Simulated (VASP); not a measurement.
# YN: relaxation of the cell

YN, Fm-3m (no. 225), 2 atoms in the cell. PBEsol; PAW potentials Y_sv, N (PBE set).

## Input

INCAR.step1:
```
SYSTEM = YN
PREC = Accurate
ENCUT = 720
EDIFF = 1E-8
ISMEAR = 0
SIGMA = 0.02
LREAL = .False.
LASPH = .True.
ALGO = Normal
NELM = 120
LWAVE = .False.
LCHARG = .False.
GGA = PS
IBRION = 2
ISIF = 3
NSW = 60
EDIFFG = -0.005
KPAR = 2
```

INCAR.step2, as INCAR.step1 but for:
```
- IBRION = 2
- EDIFFG = -0.005
+ IBRION = 1
+ EDIFFG = -0.001
```

KPOINTS:
```
k-points
0
Gamma
  12 12 12
```

POSCAR.step1:
```
YN
1.0
    0.0000000000      2.4385000000      2.4385000000
    2.4385000000      0.0000000000      2.4385000000
    2.4385000000      2.4385000000      0.0000000000
Y N
1 1
Direct
    0.0000000000      0.0000000000      0.0000000000
    0.5000000000      0.5000000000      0.5000000000
```

Commands (each step's output is kept before the next begins):
```
cat potpaw_PBE.64/Y_sv/POTCAR potpaw_PBE.64/N/POTCAR > POTCAR
cp INCAR.step1 INCAR
cp POSCAR.step1 POSCAR
mpirun -np 2 vasp_std > vasp.out
cp CONTCAR POSCAR
cp INCAR.step2 INCAR
mpirun -np 2 vasp_std > vasp.out
```

## Result

- Volume (A^3): 28.594
- Pressure left (GPa): 0.00
- Ionic steps: 8
- SCF steps in all: 84

Ionic steps (each pass sets up its plane waves anew for its first cell):

| Pass | Step | Energy (eV) | Volume (A^3/atom) | Pressure (GPa) | SCF steps |
|---|---|---|---|---|---|
| 1 | 1 | -19.13453 | 14.5000 | -2.35 | 18 |
| 1 | 2 | -19.13306 | 14.0578 | 3.01 | 11 |
| 1 | 3 | -19.13752 | 14.2993 | -0.02 | 11 |
| 2 | 4 | -19.13710 | 14.2993 | -0.03 | 18 |
| 2 | 5 | -19.13710 | 14.2936 | 0.15 | 6 |
| 2 | 6 | -19.13710 | 14.2983 | -0.02 | 8 |
| 2 | 7 | -19.13710 | 14.2978 | -0.01 | 6 |
| 2 | 8 | -19.13710 | 14.2968 | -0.00 | 6 |

The volume after each pass is 14.2993, 14.2968 A^3/atom.

VASP 6.6.1 took 98 s on 2 cores (Intel Xeon 6975P-C (Granite Rapids)), a shared host.
